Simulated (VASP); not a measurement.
# TaRu (Pmmm) in VASP: a series of runs

Runs on TaRu. Level: r2SCAN. Tasks: single point.

Everything below comes from runs of VASP 6.6.1. Logs are shortened: lines on timing, memory, paths and dates and some standing lists are left out, and cuts for length are marked.

## Step 1: The cell of the first run

It takes space group Pmmm (No. 47, orthorhombic). Conventional cell: a = 2.996 Å, b = 3.110 Å, c = 3.389 Å, α = 90.00°, β = 90.00°, γ = 90.00°. Ta (site symmetry mmm) has 8 Ru at 2.74 Å and 6 Ta at 3.00 to 3.39 Å within 3.6 Å. Ru (site symmetry mmm) has 8 Ta at 2.74 Å and 6 Ru at 3.00 to 3.39 Å within 3.6 Å.

## Step 2: Single point, r2SCAN (strain +0.0187 x Voigt [1, -1, 0, 0, 0, 0])

POSCAR reads:

```
TaRu
1.0
    3.1100911000      0.0000000000      0.0000000000
    0.0000000000      2.9959089000      0.0000000000
    0.0000000000      0.0000000000      3.3890000000
Ta Ru
1 1
Direct
    0.5000000000      0.5000000000      0.5000000000
    0.0000000000      0.0000000000      0.0000000000
```

INCAR.step1 reads:

```
SYSTEM = TaRu
ALGO     = Normal         ! electronic algorithm
EDIFF    = 1E-4           ! SCF threshold, eV
ENCUT    = 520            ! plane-wave cutoff, eV
GGA      = PE             ! functional
ISMEAR   = 0              ! smearing method
LASPH    = .True.         ! aspherical terms in the spheres
LCHARG   = .False.        ! write CHGCAR
LREAL    = .False.        ! projectors in reciprocal space
LWAVE    = .True.         ! write WAVECAR
NBANDS   = 20             ! bands
NELM     = 80             ! most SCF steps
PREC     = Accurate       ! precision mode
SIGMA    = 0.15           ! smearing width, eV
```

INCAR.step2 reads:

```
SYSTEM = TaRu
ALGO     = Normal         ! electronic algorithm
EDIFF    = 1E-6           ! SCF threshold, eV
ENCUT    = 520            ! plane-wave cutoff, eV
ISIF     = 2              ! what is computed and relaxed
ISMEAR   = 0              ! smearing method
ISTART   = 1            
LASPH    = .True.         ! aspherical terms in the spheres
LCHARG   = .False.        ! write CHGCAR
LMIXTAU  = .True.       
LREAL    = .False.        ! projectors in reciprocal space
LWAVE    = .False.        ! write WAVECAR
METAGGA  = R2SCAN         ! meta-GGA
NBANDS   = 20             ! bands
NELM     = 80             ! most SCF steps
PREC     = Accurate       ! precision mode
SIGMA    = 0.15           ! smearing width, eV
```

KPOINTS reads:

```
k-points
0
Gamma
  16 16 14
  0 0 0
```

Potentials or basis: VASP PAW PBE potentials, release 64 (Ta_pv, Ru_pv).

Launch:

```
> cat potpaw_PBE.64/Ta_pv/POTCAR potpaw_PBE.64/Ru_pv/POTCAR > POTCAR
> cp INCAR.step1 INCAR
> mpirun -np 1 vasp_std > vasp.out
> cp INCAR.step2 INCAR
> mpirun -np 1 vasp_std > vasp.out
```

OUTCAR:

```text
SYSTEM = TaRu
   EDIFF = 1E-6
   ENCUT = 520
   ISIF = 2
   ISMEAR = 0
   ISTART = 1
   LASPH = .True.
   LREAL = .False.
   METAGGA = R2SCAN
   NELM = 80
   PREC = Accurate

 ion  position               nearest neighbor table
   1  0.500  0.500  0.500-   2 2.74   2 2.74   2 2.74   2 2.74   2 2.74   2 2.74   2 2.74   2 2.74

   2  0.000  0.000  0.000-   1 2.74   1 2.74   1 2.74   1 2.74   1 2.74   1 2.74   1 2.74   1 2.74

  LATTYP: Found a simple orthorhombic cell.
 ALAT       =     2.9959089000
 B/A-ratio  =     1.0381127076
 C/A-ratio  =     1.1312092968

  Lattice vectors:

 A1 = (   0.0000000000,  -2.9959089000,   0.0000000000)
 A2 = (   3.1100911000,   0.0000000000,   0.0000000000)
 A3 = (   0.0000000000,   0.0000000000,   3.3890000000)

Analysis of symmetry for initial positions (statically):
=====================================================================
 Subroutine PRICEL returns:
 Original cell was already a primitive cell.

 Routine SETGRP: Setting up the symmetry group for a
 simple orthorhombic supercell.

 Subroutine GETGRP returns: Found  8 space group operations
 (whereof  8 operations were pure point group operations)
 out of a pool of  8 trial point group operations.

The static configuration has the point symmetry D_2h.

Analysis of symmetry for dynamics (positions and initial velocities):
=====================================================================
 Subroutine PRICEL returns:
 Original cell was already a primitive cell.

 Routine SETGRP: Setting up the symmetry group for a
 simple orthorhombic supercell.

 Subroutine GETGRP returns: Found  8 space group operations
 (whereof  8 operations were pure point group operations)
 out of a pool of  8 trial point group operations.

The dynamic configuration has the point symmetry D_2h.

 Subroutine INISYM returns: Found  8 space group operations
 (whereof  8 operations are pure point group operations),
 and found     1 'primitive' translations

----------------------------------------------------------------------------------------

                                     Primitive cell

  volume of cell :      31.5772

  direct lattice vectors                    reciprocal lattice vectors
     3.110091100  0.000000000  0.000000000     0.321533990  0.000000000  0.000000000
     0.000000000  2.995908900  0.000000000     0.000000000  0.333788521  0.000000000
     0.000000000  0.000000000  3.389000000     0.000000000  0.000000000  0.295072293

  length of vectors
     3.110091100  2.995908900  3.389000000     0.321533990  0.333788521  0.295072293

  position of ions in fractional coordinates (direct lattice)
     0.500000000  0.500000000  0.500000000
     0.000000000  0.000000000  0.000000000

  ion indices of the primitive-cell ions
   primitive index   ion index
                 1           1
                 2           2

----------------------------------------------------------------------------------------

 KPOINTS: k-points

Automatic generation of k-mesh.
 Grid dimensions read from file:
 generate k-points for:   16   16   14

 Generating k-lattice:

  Cartesian coordinates                     Fractional coordinates (reciprocal lattice)
     0.020095874  0.000000000  0.000000000     0.062500000  0.000000000  0.000000000
     0.000000000  0.020861783  0.000000000     0.000000000  0.062500000  0.000000000
     0.000000000  0.000000000  0.021076592     0.000000000  0.000000000  0.071428571

  Length of vectors
     0.020095874  0.020861783  0.021076592

  Shift w.r.t. Gamma in fractional coordinates (k-lattice)
     0.000000000  0.000000000  0.000000000

 Subroutine IBZKPT returns following result:
 ===========================================

 Found    648 irreducible k-points:

 Following reciprocal coordinates:
            Coordinates               Weight
  0.000000  0.000000  0.000000      1.000000
  0.062500  0.000000  0.000000      2.000000
  0.125000  0.000000  0.000000      2.000000
  0.187500  0.000000  0.000000      2.000000
  0.250000  0.000000  0.000000      2.000000
  0.312500  0.000000  0.000000      2.000000
[... 16 lines left out ...]
  0.250000  0.125000  0.000000      4.000000
  0.312500  0.125000  0.000000      4.000000
 [... further k-points ...]
   k-points           NKPTS =    648   k-points in BZ     NKDIM =    648   number of bands    NBANDS=     20
   number of dos      NEDOS =    301   number of ions     NIONS =      2
   total plane-waves  NPLWV =  16128
   dimension x,y,z NGX =    24 NGY =   24 NGZ =   28
   dimension x,y,z NGXF=    48 NGYF=   48 NGZF=   56
   ions per type =               1   1
   NGX,Y,Z   is equivalent  to a cutoff of  12.83, 13.32, 13.74 a.u.
   NGXF,Y,Z  is equivalent  to a cutoff of  25.66, 26.64, 27.47 a.u.
 SYSTEM =  TaRu
   PREC   = accura    normal or accurate (medium, high low for compatibility)
   ISTART =      1    job   : 0-new  1-cont  2-samecut
   ICHARG =      0    charge: 1-file 2-atom 10-const
   ISPIN  =      1    spin polarized calculation?
   LNONCOLLINEAR =      F non collinear calculations
   LSORBIT =      F    spin-orbit coupling
   LASPH  =      T    aspherical Exc in radial PAW
   ENCUT  =  520.0 eV  38.22 Ry    6.18 a.u.   5.78  5.57  6.30*2*pi/ulx,y,z
   NELM   =     80;   NELMIN=  2; NELMDL=  0     # of ELM steps
   EDIFF  = 0.1E-05   stopping-criterion for ELM
   LREAL  =      F    real-space projection
   EDIFFG = 0.1E-04   stopping-criterion for IOM
   NSW    =      0    number of steps for IOM
   IBRION =     -1    ionic relax: 0-MD 1-quasi-New 2-CG
   NFREE  =      0    steps in history (QN), initial steepest desc. (CG)
   ISIF   =      2    stress and relaxation
   ISYM   =      2    0-nonsym 1-usesym 2-fastsym
   POTIM  = 0.5000    time-step for ionic-motion
   TEBEG  =    0.0;   TEEND  =   0.0 temperature during run
   PSTRESS=    0.0 pullay stress
   NELECT =      25.0000    total number of electrons
   NUPDOWN=      -1.0000    fix difference up-down
   EMIN   =  10.00;   EMAX   =-10.00  energy-range for DOS
   EFERMI =   0.00;   METHOD = LEGACY
   ISMEAR =     0;   SIGMA  =   0.15  broadening in eV -4-tet -1-fermi 0-gaus
   EFERMI_NEDOS =   21; number of points for ismear=-14 and -15
   IALGO  =     38    algorithm
   IMIX   =      4    mixing-type and parameters
     AMIX     =   0.40;   BMIX     =  1.00
     AMIX_MAG =   1.60;   BMIX_MAG =  1.00
  volume/ion in A,a.u.               =      15.79       106.55
  Fermi-wavevector in a.u.,A,eV,Ry     =   1.514481  2.861954 31.207027  2.293652
  Thomas-Fermi vector in A             =   2.624133
   LORBIT       =      0    0 simple, 1 ext, 2 COOP (PROOUT), +10 PAW based schemes
   METAGGA = R2SCAN    functional components
   LHFCALC =     F    Hartree Fock is set to
   AEXX    =    0.0000 exact exchange contribution
   IVDW    =     0    specifies the selected vdW correction
   LEPSILON=     F    determine dielectric tensor
   LRPA    =     F    only Hartree local field effects (RPA)
 non-spin polarized calculation
 Gauss-broadening in eV      SIGMA  =   0.15
  energy-cutoff  :      520.00
  volume of cell :       31.58
 maximum number of plane-waves:       869
 NGX is ok and might be reduce to    24
   NGX = 11   NGY = 11   NGZ = 13

 number of electron      25.0000002 magnetization

 Free energy of the ion-electron system (eV)
  ---------------------------------------------------
  ext. energy  EPLUGINS =         0.00000000
  ---------------------------------------------------
  free energy    TOTEN  =       -74.69934705 eV

  energy without entropy =      -74.67912258  energy(sigma->0) =      -74.68923482

 E-fermi :   9.3026     XC(G=0): -14.4927

 val. band max:        9.3003055144   @ k =   0.3125   0.1250   0.1429
 cond. band min:       9.3028319284   @ k =   0.1250   0.1875   0.3571
 fundamental gap:      0.0025264140
 Fermi energy:         9.3025970299

 k-point     1 :       0.0000    0.0000    0.0000
  band No.  band energies     occupation
      1     -35.0859      2.00000
      2     -35.0853      2.00000
      3     -34.9878      2.00000
      4     -26.8607      2.00000
      5     -26.7613      2.00000
      6     -26.6681      2.00000
[... 12 lines left out ...]
     19      17.9944      0.00000
     20      18.4941      0.00000

 k-point     2 :       0.0625    0.0000    0.0000
  band No.  band energies     occupation
      1     -35.0911      2.00000
      2     -35.0841      2.00000
      3     -34.9871      2.00000
      4     -26.8609      2.00000
      5     -26.7779      2.00000
      6     -26.6677      2.00000
[... 12 lines left out ...]
     19      17.9856      0.00000
     20      18.1808      0.00000

 k-point     3 :       0.1250    0.0000    0.0000
  band No.  band energies     occupation
      1     -35.1059      2.00000
      2     -35.0809      2.00000
      3     -34.9849      2.00000
      4     -26.8616      2.00000
      5     -26.8248      2.00000
      6     -26.6664      2.00000
[... 12 lines left out ...]
     19      17.9392      0.00000
     20      17.9869      0.00000

 k-point     4 :       0.1875    0.0000    0.0000
  band No.  band energies     occupation
      1     -35.1280      2.00000
      2     -35.0760      2.00000
      3     -34.9816      2.00000
      4     -26.8945      2.00000
      5     -26.8626      2.00000
      6     -26.6645      2.00000
[... 12 lines left out ...]
     19      17.9867      0.00000
     20      19.3553      0.00000

 k-point     5 :       0.2500    0.0000    0.0000
  band No.  band energies     occupation
      1     -35.1540      2.00000
      2     -35.0703      2.00000
      3     -34.9777      2.00000
      4     -26.9756      2.00000
      5     -26.8638      2.00000
      6     -26.6624      2.00000
[... 12 lines left out ...]
     19      17.9866      0.00000
     20      19.6376      0.00000

 k-point     6 :       0.3125    0.0000    0.0000
  band No.  band energies     occupation
      1     -35.1798      2.00000
      2     -35.0645      2.00000
      3     -34.9739      2.00000
      4     -27.0556      2.00000
      5     -26.8650      2.00000
      6     -26.6601      2.00000
[... 12 lines left out ...]
     19      17.9866      0.00000
     20      19.6377      0.00000

 k-point     7 :       0.3750    0.0000    0.0000
  band No.  band energies     occupation
      1     -35.2016      2.00000
      2     -35.0596      2.00000
      3     -34.9706      2.00000
      4     -27.1228      2.00000
      5     -26.8660      2.00000
      6     -26.6583      2.00000
[... 12 lines left out ...]
     19      17.9866      0.00000
     20      19.6375      0.00000
[... 277 lines left out ...]
 k-point    20 :       0.0625    0.1250    0.0000
  band No.  band energies     occupation
      1     -35.0870      2.00000
      2     -35.0787      2.00000
      3     -35.0175      2.00000
      4     -26.8587      2.00000
      5     -26.7755      2.00000
      6     -26.7537      2.00000
[... 12 lines left out ...]
     19      18.2722      0.00000
     20      18.6734      0.00000

 k-point    21 :       0.1250    0.1250    0.0000
  band No.  band energies     occupation
      1     -35.1024      2.00000
      2     -35.0757      2.00000
      3     -35.0157      2.00000
      4     -26.8586      2.00000
      5     -26.8209      2.00000
      6     -26.7510      2.00000
[... 12 lines left out ...]
     19      18.6244      0.00000
     20      18.9389      0.00000

 k-point    22 :       0.1875    0.1250    0.0000
  band No.  band energies     occupation
      1     -35.1251      2.00000
      2     -35.0712      2.00000
      3     -35.0130      2.00000
      4     -26.8879      2.00000
      5     -26.8584      2.00000
      6     -26.7473      2.00000
[... 12 lines left out ...]
     19      17.9873      0.00000
     20      19.6338      0.00000

 k-point    23 :       0.2500    0.1250    0.0000
  band No.  band energies     occupation
      1     -35.1519      2.00000
      2     -35.0658      2.00000
      3     -35.0099      2.00000
      4     -26.9659      2.00000
      5     -26.8582      2.00000
      6     -26.7430      2.00000
[... 12 lines left out ...]
     19      17.9867      0.00000
     20      19.6360      0.00000

 k-point    24 :       0.3125    0.1250    0.0000
  band No.  band energies     occupation
      1     -35.1784      2.00000
      2     -35.0604      2.00000
      3     -35.0069      2.00000
      4     -27.0430      2.00000
      5     -26.8580      2.00000
      6     -26.7387      2.00000
[... 12 lines left out ...]
     19      17.9866      0.00000
     20      19.6365      0.00000

 [... further k-points ...]

------------------------ aborting loop because EDIFF is reached ----------------------------------------

  FORCE on cell =-STRESS in cart. coord.  units (eV):
  Direction    XX          YY          ZZ          XY          YZ          ZX
  --------------------------------------------------------------------------------------
  -------------------------------------------------------------------------------------
  Total       -0.8461076      0.7417631      0.0992288      0.0000000      0.0000000      0.0000000
  in kB      -42.9301995     37.6359174      5.0347180      0.0000000      0.0000000      0.0000000
  external PRESSURE =      -0.0865214 kB  Pullay stress =       0.0000000 kB

 VOLUME and BASIS-vectors are now :
 -----------------------------------------------------------------------------
  energy-cutoff  :      520.00
  volume of cell :       31.58
      direct lattice vectors                 reciprocal lattice vectors
     3.110091100  0.000000000  0.000000000     0.321533990  0.000000000  0.000000000
     0.000000000  2.995908900  0.000000000     0.000000000  0.333788521  0.000000000
     0.000000000  0.000000000  3.389000000     0.000000000  0.000000000  0.295072293

 POSITION                                       TOTAL-FORCE (eV/Angst)
 -----------------------------------------------------------------------------------
      1.55505      1.49795      1.69450         0.000000      0.000000      0.000000
      0.00000      0.00000      0.00000         0.000000      0.000000      0.000000
 -----------------------------------------------------------------------------------
    total drift:                                0.000000      0.000000     -0.000000

  FREE ENERGIE OF THE ION-ELECTRON SYSTEM (eV)
  ---------------------------------------------------
  free  energy   TOTEN  =       -74.6993470478 eV

  energy  without entropy=      -74.6791225835  energy(sigma->0) =      -74.68923482
```

Run time: 14 min. Hardware: 1 thread of Intel Xeon Platinum 8259CL at 2.50GHz (Skylake/Cascade Lake), shared host; peak memory 0.49 GiB.

Results:

* Free energy: -74.6993 eV
* Pressure: 0.0 GPa

Caveat: the cell differs from its parent crystal (strain +0.0187 x Voigt [1, -1, 0, 0, 0, 0]); the PAW data sets were made with another functional, which shifts forces and pressure a little; spin-orbit coupling is left out, which moves the levels of the heavy elements.

(Part 1 of 2 ends here.)
